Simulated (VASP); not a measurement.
# B2O: interstitial H from one void to a neighbouring one, part 4 of 5

How hard is this move in B2O: interstitial H from one void to a neighbouring one? Both ends are relaxed first, then a band of images between them. The start is a cell from a database of measured crystal structures.

VASP 6.6.1, plane waves and PAW; the level of theory is named at each step.

So far. Step 4 (Going on with the relaxation): The run ended after 55 ionic steps, 1.433 eV below its first step, once the forces on the free atoms met EDIFFG = -0.05. Step 4 (Going on with the relaxation): H moved by 1.28 Å, so this state is no longer the site that was set up, and the path will join the minima actually found.

### Step 5. Relax the end

Level of this step: PBEsol; plane waves and PAW (O, B, H) (VASP).

The end state is relaxed in the same way, so that both ends share their errors.

INCAR

```
SYSTEM = B16HO8
PREC = Normal
ENCUT = 400
EDIFF = 1E-05
NELM = 120
ISMEAR = 1
SIGMA = 0.15
LREAL = Auto
ALGO = Fast
GGA = PS
NBANDS = 66
LORBIT = 11
LWAVE = .FALSE.
LCHARG = .FALSE.
KPAR = 3
LASPH = .TRUE.
IBRION = 2
NSW = 60
ISIF = 2
EDIFFG = -0.05
POTIM = 0.4
MAXMIX = 40
ISYM = 0
```

POSCAR

```
B16HO8
1.0
    5.1131979534      0.0000000000      0.0000000000
   -2.5565989766      4.4281593222      0.0000000000
    0.0000000000      0.0000000000      8.7113320315
O B H
8 16 1
Direct
    0.1693912734      0.3317741496      0.6579780673
    0.1652295630      0.8313197286      0.6631601499
    0.6637411456      0.3259675224      0.6586361875
    0.6716586563      0.8364035256      0.6599102056
    0.3343354586      0.1686791215      0.3396952760
    0.3373399227      0.6678250966      0.3384021726
    0.8347050202      0.1714349810      0.3334522386
    0.8328655137      0.6668157132      0.3353474833
    0.1664976778      0.3303917906      0.9721538056
    0.1676865517      0.8363555970      0.9729720475
    0.6661868563      0.3293780957      0.9666970892
    0.6732736064      0.8328306767      0.9685929042
    0.3334653279      0.1658021479      0.0317826465
    0.3334970919      0.6667287673      0.0281856719
    0.8328352688      0.1619971566      0.0313550360
    0.8358509734      0.6597803469      0.0241641296
    0.0081667413      0.0115077062      0.5971346237
   -0.0035619759      0.5026601072      0.5975024280
    0.4972345636     -0.0015722897      0.6006540096
    0.4990422173      0.5012550716      0.5990273115
   -0.0040261413     -0.0014445111      0.3983854081
   -0.0025125156      0.4949240027      0.3980582602
    0.5055787235     -0.0002402092      0.4004436413
    0.5010504366      0.4980991786      0.4000427076
    0.0023007191      0.5012755451      0.1640050835
```

KPOINTS

```
Automatic mesh
0
Gamma
4 4 2
0 0 0
```

The projector-augmented-wave data sets are O, B and H (PBE family, release 64).

Run with:

```
> mpirun -np 3 vasp_std
```

What it wrote:

```text
[... set-up lines as in an earlier step ...]
 entering main loop
       N       E                     dE             d eps       ncg     rms          rms(c)
DAV:   1     0.344921049310E+03    0.34492E+03   -0.42626E+04  2640   0.112E+03
DAV:   2    -0.153980387580E+03   -0.49890E+03   -0.47195E+03  3238   0.266E+02
DAV:   3    -0.182592513076E+03   -0.28612E+02   -0.28085E+02  3160   0.631E+01
DAV:   4    -0.183015674549E+03   -0.42316E+00   -0.42187E+00  3224   0.798E+00
[...]
RMM:  12    -0.167391369761E+03    0.23394E-03   -0.14193E-03  2792   0.123E-01    0.370E-02
RMM:  13    -0.167391396539E+03   -0.26778E-04   -0.48308E-04  2804   0.746E-02    0.240E-02
RMM:  14    -0.167391389627E+03    0.69125E-05   -0.62261E-05  2314   0.247E-02
   1 F= -.16739139E+03 E0= -.16738741E+03  d E =-.167391E+03
[... from here on, the cycles between the ionic steps are left out ...]
   2 F= -.16779181E+03 E0= -.16779094E+03  d E =-.400420E+00
   6 F= -.16798293E+03 E0= -.16798026E+03  d E =-.167643E+00
  11 F= -.17028932E+03 E0= -.17029003E+03  d E =-.732656E+00
  16 F= -.17257042E+03 E0= -.17256837E+03  d E =-.666508E+00
  21 F= -.17382094E+03 E0= -.17382047E+03  d E =-.214958E+00
  26 F= -.17431293E+03 E0= -.17431015E+03  d E =-.321342E+00
  31 F= -.17471820E+03 E0= -.17471577E+03  d E =-.250663E+00
  36 F= -.17577904E+03 E0= -.17577686E+03  d E =-.532444E+00
  41 F= -.17569235E+03 E0= -.17568777E+03  d E =0.250622E+00
  46 F= -.17848558E+03 E0= -.17848460E+03  d E =-.106293E+01
  51 F= -.17967444E+03 E0= -.17967399E+03  d E =-.210339E+00
  56 F= -.18012031E+03 E0= -.18011927E+03  d E =-.111830E+00
  59 F= -.18024588E+03 E0= -.18024515E+03  d E =-.456662E-01
  60 F= -.18024714E+03 E0= -.18024637E+03  d E =-.469268E-01
[...]
```

Wall time 21 min (3 MPI ranks of AMD EPYC 7R43, shared host); peak memory 0.7 GiB.

From OUTCAR (step 5):

```text
 k-point     1 :       0.0000    0.0000    0.0000
  band No.  band energies     occupation
    ...
     44       3.5363      2.00000
     45       3.7774      2.00000
     46       4.1174      2.00000
     47       4.4901      2.00000
     48       5.6982      2.01011
     49       6.2160     -0.06858
     50       6.4988     -0.00006
     51       6.6831     -0.00000
     52       7.0813     -0.00000
     53       7.1753     -0.00000
    ...

  Total      -31.8726837    -31.3180066      6.1880120      0.3674198      0.0073513     -0.4285052
  in kB     -258.8980646   -254.3924878     50.2644947      2.9845076      0.0597136     -3.4806974
  external PRESSURE =    -154.3420192 kB  Pullay stress =       0.0000000 kB

 POSITION                                       TOTAL-FORCE (eV/Angst)
 -----------------------------------------------------------------------------------
     -0.00969      1.42972      5.77702         0.053387     -0.023001      0.132446
     -1.28430      3.64161      5.77324        -0.009445      0.011657      0.169123
      2.54666      1.42972      5.78449         0.006039     -0.055036      0.104836
      1.27009      3.63873      5.77787         0.044349      0.002471      0.101912
      1.27041      0.68770      2.97616         0.004554      0.020348     -0.091855
     -0.01345      2.89990      2.98816         0.019095      0.051159     -0.082022
      3.82752      0.68966      2.97295        -0.018417      0.023874     -0.109440
      2.54733      2.90653      2.99158        -0.035586     -0.012779     -0.021977
     -0.00538      1.33162      8.63337        -0.382942     -0.081449     -0.023309
     -1.71284      4.27647      8.55417         0.128582     -0.074263     -0.235297
     -0.01213      4.24076      0.07652        -0.017556      0.098187     -0.259848
      1.68035      4.27809      8.52150         0.207565     -0.217341      0.128497
      1.67398      1.30806      0.00519         0.085875      0.050470      0.020782
      0.84157      2.79314      0.22718        -0.160536     -0.169166     -0.173755
[...]
-----------------------------------------------------------------------------------
    total drift:                                0.007651      0.013351      0.000866

  FREE ENERGIE OF THE ION-ELECTRON SYSTEM (eV)
  ---------------------------------------------------
  free  energy   TOTEN  =      -180.2471408875 eV

  energy  without entropy=     -180.2448296096  energy(sigma->0) =     -180.24637046

[... 5 parts as in an earlier step ...]

[... 11 further parts left out ...]
[key lines of the parts left out:]
E-fermi :   6.0184
```

Step by step (22 of 60):

| step | energy less that of the first step (eV) | largest force (eV/Å) |
| --- | --- | --- |
| 1 | 0.0000 | 2.1375 |
| 4 | -0.7721 | 1.2137 |
| 7 | -1.2129 | 2.7724 |
| 9 | -1.7874 | 2.7107 |
| 12 | -4.3477 | 3.3938 |
| 15 | -4.5125 | 3.1863 |
| 18 | -6.1044 | 1.4393 |
| 21 | -6.4295 | 0.8730 |
| 23 | -6.6002 | 1.4502 |
| 26 | -6.9215 | 3.5294 |
| 29 | -7.0761 | 2.3175 |
| 32 | -7.5164 | 2.3207 |
| 35 | -8.0226 | 1.8802 |
| 38 | -8.5516 | 2.5041 |
| 40 | -9.1324 | 2.7261 |
| 43 | -9.5413 | 2.5316 |
| 46 | -11.0942 | 1.9641 |
| 49 | -11.8004 | 1.7016 |
| 52 | -12.3794 | 1.7073 |
| 54 | -12.6171 | 1.0800 |
| 57 | -12.7953 | 0.4352 |
| 60 | -12.8558 | 0.4885 |

The atoms that moved most (Å):

| atom | dx | dy | dz | length |
| --- | --- | --- | --- | --- |
| B11 | -0.020 | -1.646 | 0.367 | 1.686 |
| H25 | -0.523 | 0.567 | -0.414 | 0.875 |
| B14 | 0.841 | -0.159 | -0.018 | 0.856 |
| B15 | -0.441 | 0.572 | -0.401 | 0.826 |
| B13 | 0.393 | 0.574 | -0.272 | 0.747 |
| B10 | -0.432 | 0.573 | 0.078 | 0.722 |
| B12 | 0.367 | 0.590 | 0.084 | 0.700 |
| B16 | -0.004 | -0.138 | -0.185 | 0.231 |

Final coordinates:

```
O B H
1.0
     5.11320    0.00000    0.00000
    -2.55660    4.42816    0.00000
     0.00000    0.00000    8.71133
O B H
8 16 1
Direct
  0.15954 0.32287 0.66316
  0.16001 0.82238 0.66273
  0.65949 0.32287 0.66402
  0.65926 0.82173 0.66326
  0.32611 0.15530 0.34164
  0.32481 0.65488 0.34302
  0.82643 0.15575 0.34127
  0.82637 0.65637 0.34341
  0.14931 0.30072 0.99105
  0.14789 0.96574 0.98196
  0.47647 0.95768 0.00878
  0.81169 0.96611 0.97821
  0.47508 0.29540 0.00060
  0.47997 0.63077 0.02608
  0.81131 0.29127 0.98534
  0.81955 0.62866 0.00292
  0.99300 0.98875 0.60220
  0.99326 0.48881 0.60251
  0.49364 0.98952 0.60227
  0.49278 0.48808 0.60222
  0.99356 0.99027 0.40344
  0.99238 0.48842 0.40413
  0.49326 0.98932 0.40342
  0.49262 0.48902 0.40360
  0.96406 0.62926 0.11649
```

The run used up its steps with a largest force of 0.49 eV/Å at its last finished step, so it is continued.

### Step 6. Going on with the relaxation

The relaxation goes on from where it stopped.

Changes to INCAR since step 5:

```diff
@@ -20,3 +20,3 @@
 EDIFFG = -0.05
-POTIM = 0.4
+POTIM = 0.25
 MAXMIX = 40
```

POSCAR

```
B16HO8
1.0
    5.1131979534      0.0000000000      0.0000000000
   -2.5565989766      4.4281593222      0.0000000000
    0.0000000000      0.0000000000      8.7113320315
O B H
8 16 1
Direct
    0.1595395955      0.3228703044      0.6631609747
    0.1600138465      0.8223759317      0.6627278748
    0.6594909775      0.3228709062      0.6640184392
    0.6592566796      0.8217250982      0.6632594788
    0.3261082872      0.1553019723      0.3416420904
    0.3248079577      0.6548762733      0.3430192992
    0.8264302522      0.1557452679      0.3412738688
    0.8263743353      0.6563747561      0.3434126512
    0.1493057400      0.3007173419      0.9910502813
    0.1478877549      0.9657445040      0.9819586497
    0.4764681015      0.9576796704      0.0087837723
    0.8116854556      0.9661105521      0.9782087126
    0.4750816778      0.2953966919      0.0005963250
    0.4799729736      0.6307685335      0.0260788806
    0.8113081970      0.2912703253      0.9853402471
    0.8195468477      0.6286621533      0.0029170168
    0.9929993839      0.9887548720      0.6022004075
    0.9932627861      0.4888143191      0.6025103922
    0.4936377710      0.9895225461      0.6022695297
    0.4927757080      0.4880813910      0.6022210456
    0.9935641529      0.9902710258      0.4034405017
    0.9923775655      0.4884170618      0.4041345193
    0.4932610745      0.9893219456      0.4034202650
    0.4926169558      0.4890197713      0.4036024725
    0.9640585992      0.6292558034      0.1164908887
```

KPOINTS is that of step 5.

Run with:

```
> mpirun -np 3 vasp_std
```

What it wrote:

```text
[... set-up lines as in an earlier step ...]
 entering main loop
       N       E                     dE             d eps       ncg     rms          rms(c)
DAV:   1     0.345879958982E+03    0.34588E+03   -0.42529E+04  2640   0.112E+03
DAV:   2    -0.159720743007E+03   -0.50560E+03   -0.48010E+03  3260   0.267E+02
DAV:   3    -0.188824842168E+03   -0.29104E+02   -0.28761E+02  3208   0.639E+01
DAV:   4    -0.189293723988E+03   -0.46888E+00   -0.46753E+00  3304   0.818E+00
DAV:   5    -0.189302718876E+03   -0.89949E-02   -0.89888E-02  3232   0.105E+00    0.180E+01
RMM:   6    -0.182163105632E+03    0.71396E+01   -0.13109E+01  2640   0.122E+01    0.913E+00
RMM:   7    -0.180495518047E+03    0.16676E+01   -0.44805E+00  2640   0.659E+00    0.379E+00
RMM:   8    -0.180269594634E+03    0.22592E+00   -0.99500E-01  2640   0.294E+00    0.751E-01
RMM:   9    -0.180253657119E+03    0.15938E-01   -0.12584E-01  2655   0.124E+00    0.370E-01
RMM:  10    -0.180247535802E+03    0.61213E-02   -0.25267E-02  2670   0.466E-01    0.154E-01
RMM:  11    -0.180247726325E+03   -0.19052E-03   -0.15958E-02  2684   0.395E-01    0.170E-01
RMM:  12    -0.180247091193E+03    0.63513E-03   -0.26932E-03  2691   0.170E-01    0.492E-02
RMM:  13    -0.180247161830E+03   -0.70637E-04   -0.13970E-03  2734   0.117E-01    0.312E-02
RMM:  14    -0.180247145464E+03    0.16366E-04   -0.12557E-04  2525   0.358E-02    0.166E-02
RMM:  15    -0.180247142561E+03    0.29032E-05   -0.22521E-05  1777   0.152E-02
   1 F= -.18024714E+03 E0= -.18024637E+03  d E =-.180247E+03
 curvature:   0.00 expect dE= 0.000E+00 dE for cont linesearch  0.000E+00
 trial: gam= 0.00000 g(F)=  0.291E-01 g(S)=  0.000E+00 ort = 0.000E+00 (trialstep = 0.100E+01)
 search vector abs. value=  0.291E-01
 bond charge predicted
       N       E                     dE             d eps       ncg     rms          rms(c)
DAV:   1    -0.180266141600E+03   -0.18996E-01   -0.80684E-01  2974   0.376E+00    0.213E-01
RMM:   2    -0.180266234186E+03   -0.92586E-04   -0.14134E-02  2640   0.468E-01    0.123E-01
RMM:   3    -0.180266080184E+03    0.15400E-03   -0.18186E-03  2648   0.154E-01    0.545E-02
RMM:   4    -0.180266055215E+03    0.24969E-04   -0.54187E-04  2666   0.735E-02    0.138E-02
RMM:   5    -0.180266064926E+03   -0.97113E-05   -0.71234E-05  2168   0.260E-02
   2 F= -.18026606E+03 E0= -.18026525E+03  d E =-.189224E-01
[... from here on, the cycles between the ionic steps are left out ...]
   3 F= -.18026797E+03 E0= -.18026713E+03  d E =-.208235E-01
   4 F= -.18027963E+03 E0= -.18027875E+03  d E =-.116612E-01
   5 F= -.18028619E+03 E0= -.18028524E+03  d E =-.182210E-01
   6 F= -.18029567E+03 E0= -.18029469E+03  d E =-.947897E-02
   7 F= -.18030908E+03 E0= -.18030809E+03  d E =-.228953E-01
   8 F= -.18031758E+03 E0= -.18031647E+03  d E =-.849299E-02
   9 F= -.18032145E+03 E0= -.18032030E+03  d E =-.123712E-01
  10 F= -.18032573E+03 E0= -.18032447E+03  d E =-.428040E-02
  11 F= -.18032616E+03 E0= -.18032487E+03  d E =-.470906E-02
  12 F= -.18032822E+03 E0= -.18032693E+03  d E =-.205791E-02
  13 F= -.18032844E+03 E0= -.18032716E+03  d E =-.227687E-02
  14 F= -.18033002E+03 E0= -.18032872E+03  d E =-.158505E-02
  15 F= -.18033054E+03 E0= -.18032921E+03  d E =-.209950E-02
  16 F= -.18033150E+03 E0= -.18033016E+03  d E =-.960382E-03
  17 F= -.18033153E+03 E0= -.18033019E+03  d E =-.991333E-03
  18 F= -.18033234E+03 E0= -.18033101E+03  d E =-.807693E-03
  19 F= -.18033265E+03 E0= -.18033133E+03  d E =-.111754E-02
  20 F= -.18033328E+03 E0= -.18033196E+03  d E =-.628690E-03
  21 F= -.18033335E+03 E0= -.18033203E+03  d E =-.702903E-03
 curvature:  -4.10 expect dE=-0.143E-02 dE for cont linesearch -0.393E-10
 trial: gam= 0.70963 g(F)=  0.349E-03 g(S)=  0.000E+00 ort = 0.121E-06 (trialstep = 0.200E+01)
 search vector abs. value=  0.112E-02
 bond charge predicted
       N       E                     dE             d eps       ncg     rms          rms(c)
DAV:   1    -0.180333755818E+03   -0.40885E-03   -0.11470E-01  2656   0.141E+00    0.629E-02
RMM:   2    -0.180333810391E+03   -0.54573E-04   -0.13711E-03  2640   0.153E-01    0.286E-02
RMM:   3    -0.180333809525E+03    0.86602E-06   -0.19008E-04  2643   0.530E-02    0.134E-02
RMM:   4    -0.180333809737E+03   -0.21155E-06   -0.39242E-05  1998   0.215E-02
  22 F= -.18033381E+03 E0= -.18033250E+03  d E =-.458995E-03
 trial-energy change:   -0.000459  1 .order   -0.000427   -0.000697   -0.000157
 step:   2.5757(harm=  2.5757)  dis= 0.00399  next Energy=  -180.333801 (dE=-0.450E-03)
 reached required accuracy - stopping structural energy minimisation
```

Wall time 10 min (3 MPI ranks); peak memory 0.74 GiB.

From OUTCAR (step 6):

```text
   NELECT =      97.0000    total number of electrons

 E-fermi :   6.1197

 k-point     1 :       0.0000    0.0000    0.0000
  band No.  band energies     occupation
    ...
     44       3.2376      2.00000
     45       3.8269      2.00000
     46       4.3073      2.00000
     47       4.5139      2.00000
     48       5.7128      2.00085
     49       6.4429     -0.00940
     50       6.5616     -0.00025
     51       6.7042     -0.00000
     52       7.1199     -0.00000
     53       7.1420     -0.00000
    ...

  Total      -32.0373742    -31.2381809      6.5866207      0.2858959      0.0876040     -0.5575910
  in kB     -260.2358258   -253.7440724     53.5023458      2.3222985      0.7115972     -4.5292461
  external PRESSURE =    -153.4925175 kB  Pullay stress =       0.0000000 kB

 POSITION                                       TOTAL-FORCE (eV/Angst)
 -----------------------------------------------------------------------------------
     -0.01713      1.43063      5.79875        -0.012690      0.004643     -0.009552
     -1.29498      3.64287      5.78535        -0.012220     -0.000005     -0.003523
      2.53926      1.42875      5.78948        -0.003650      0.005270     -0.007860
      1.26305      3.63993      5.78039        -0.004236      0.005755     -0.005895
      1.25992      0.68967      2.97361        -0.008827     -0.003976      0.000314
     -0.02221      2.90355      2.98601        -0.010128      0.000016      0.000915
      3.81688      0.69339      2.97618        -0.001808      0.004126      0.002205
      2.53421      2.90746      3.02520        -0.001953     -0.001679     -0.001580
      0.01220      1.32601      8.60477         0.011619     -0.015237     -0.005526
     -1.67937      4.27151      8.49091         0.024017      0.021041      0.001585
      0.01318      4.23861      8.65676         0.002195     -0.002570     -0.012841
      1.71660      4.26401      8.55900        -0.005239     -0.006621      0.011235
      1.70708      1.30782      8.65504        -0.002190      0.007063      0.015850
      0.85563      2.78089      0.14531         0.009999      0.007135     -0.003375
      3.43519      1.29365      8.54417         0.014907     -0.032001      0.016056
      2.62714      2.78114      0.09998         0.027418      0.001714     -0.012777
      2.53966      4.38712      5.25181         0.002854      0.003246      0.011173
      3.82200      2.16405      5.25826        -0.006526     -0.000065      0.019897
     -0.01665      4.38126      5.24631        -0.009041     -0.001171     -0.002048
      1.25634      2.16267      5.25282        -0.003403     -0.001046     -0.004156
      2.53853      4.39084      3.52871        -0.013070     -0.000243     -0.008500
      3.82279      2.16147      3.53725        -0.003778      0.003618     -0.009978
     -0.01893      4.38226      3.51700        -0.000727      0.007179      0.007727
      1.25333      2.16089      3.52827        -0.008074      0.003753      0.008371
      3.24430      2.80151      1.16719         0.014550     -0.009946     -0.007715
 -----------------------------------------------------------------------------------
    total drift:                                0.014606      0.017408      0.014220

  FREE ENERGIE OF THE ION-ELECTRON SYSTEM (eV)
  ---------------------------------------------------
  free  energy   TOTEN  =      -180.3338097368 eV

  energy  without entropy=     -180.3298951784  energy(sigma->0) =     -180.33250488

[... 6 parts as in an earlier step ...]

[... 9 further parts left out ...]
```

The steps of the relaxation:

| step | energy less that of the first step (eV) | largest force (eV/Å) |
| --- | --- | --- |
| 1 | 0.0000 | 0.4887 |
| 2 | -0.0189 | 0.3208 |
| 3 | -0.0208 | 0.2685 |
| 4 | -0.0325 | 0.2396 |
| 5 | -0.0390 | 0.2995 |
| 6 | -0.0485 | 0.2561 |
| 7 | -0.0619 | 0.2901 |
| 8 | -0.0704 | 0.1729 |
| 9 | -0.0743 | 0.2205 |
| 10 | -0.0786 | 0.1236 |
| 11 | -0.0790 | 0.1147 |
| 12 | -0.0811 | 0.0924 |
| 13 | -0.0813 | 0.1215 |
| 14 | -0.0829 | 0.0835 |
| 15 | -0.0834 | 0.0729 |
| 16 | -0.0844 | 0.0632 |
| 17 | -0.0844 | 0.0659 |
| 18 | -0.0852 | 0.0604 |
| 19 | -0.0855 | 0.0622 |
| 20 | -0.0861 | 0.0552 |
| 21 | -0.0862 | 0.0550 |
| 22 | -0.0867 | 0.0388 |

The atoms that moved most (Å):

| atom | dx | dy | dz | length |
| --- | --- | --- | --- | --- |
| H25 | -0.076 | 0.015 | 0.152 | 0.171 |
| B11 | 0.025 | -0.002 | -0.131 | 0.134 |
| B16 | 0.044 | -0.003 | 0.075 | 0.087 |
| B14 | 0.014 | -0.012 | -0.082 | 0.084 |
| B10 | 0.033 | -0.005 | -0.063 | 0.072 |
| B13 | 0.033 | 0.000 | -0.061 | 0.070 |
| B12 | 0.036 | -0.014 | 0.037 | 0.054 |
| B15 | 0.031 | 0.004 | -0.039 | 0.051 |

The relaxed structure:

```cif
data_structure
_symmetry_space_group_name_H-M 'P 1'
_symmetry_Int_Tables_number 1
_cell_length_a 5.1132
_cell_length_b 5.1132
_cell_length_c 8.7113
_cell_angle_alpha 90.000
_cell_angle_beta 90.000
_cell_angle_gamma 120.000
_cell_volume 197.24
loop_
_atom_site_label
_atom_site_type_symbol
_atom_site_fract_x
_atom_site_fract_y
_atom_site_fract_z
_atom_site_occupancy
O1 O 0.15819 0.32308 0.66566 1
O2 O 0.15807 0.82266 0.66412 1
O3 O 0.65793 0.32265 0.66459 1
O4 O 0.65802 0.82200 0.66355 1
O5 O 0.32428 0.15575 0.34135 1
O6 O 0.32351 0.65570 0.34277 1
O7 O 0.82477 0.15659 0.34164 1
O8 O 0.82391 0.65658 0.34727 1
B9 B 0.15211 0.29945 0.98777 1
B10 B 0.15387 0.96463 0.97470 1
B11 B 0.48117 0.95719 0.99374 1
B12 B 0.81718 0.96293 0.98251 1
B13 B 0.48153 0.29534 0.99354 1
B14 B 0.48134 0.62800 0.01668 1
B15 B 0.81790 0.29214 0.98081 1
B16 B 0.82783 0.62806 0.01148 1
B17 B 0.99205 0.99073 0.60287 1
B18 B 0.99183 0.48870 0.60361 1
B19 B 0.49145 0.98941 0.60224 1
B20 B 0.48990 0.48839 0.60299 1
B21 B 0.99225 0.99157 0.40507 1
B22 B 0.99169 0.48812 0.40605 1
B23 B 0.49112 0.98964 0.40373 1
B24 B 0.48911 0.48799 0.40502 1
H25 H 0.95082 0.63266 0.13398 1
```

This step gave:

| Quantity | Value |
| --- | --- |
| electronic cycles | 107 |
| free energy (TOTEN) | -180.3338 eV |
| energy at zero smearing | -180.3325 eV |
| Fermi energy | 6.120 eV |

The run ended after 22 ionic steps, 0.087 eV below its first step, once the forces on the free atoms met EDIFFG = -0.05.

[end of part 4 of 5]

[Lines on the potential files, build, host, timing and source positions are cut from VASP's logs without a mark.]

[Logs are printed without paths, hosts, clocks, repeated set-up lines and the standing remarks that a program may print on its own settings, such as how far it seeks lower states.]

[Hosts, paths, dates, database ids (printed as entryN), source tags and the programs' standing remarks are cut or masked in the printed files.]

[Runs that stopped without an error message from VASP are left out.]
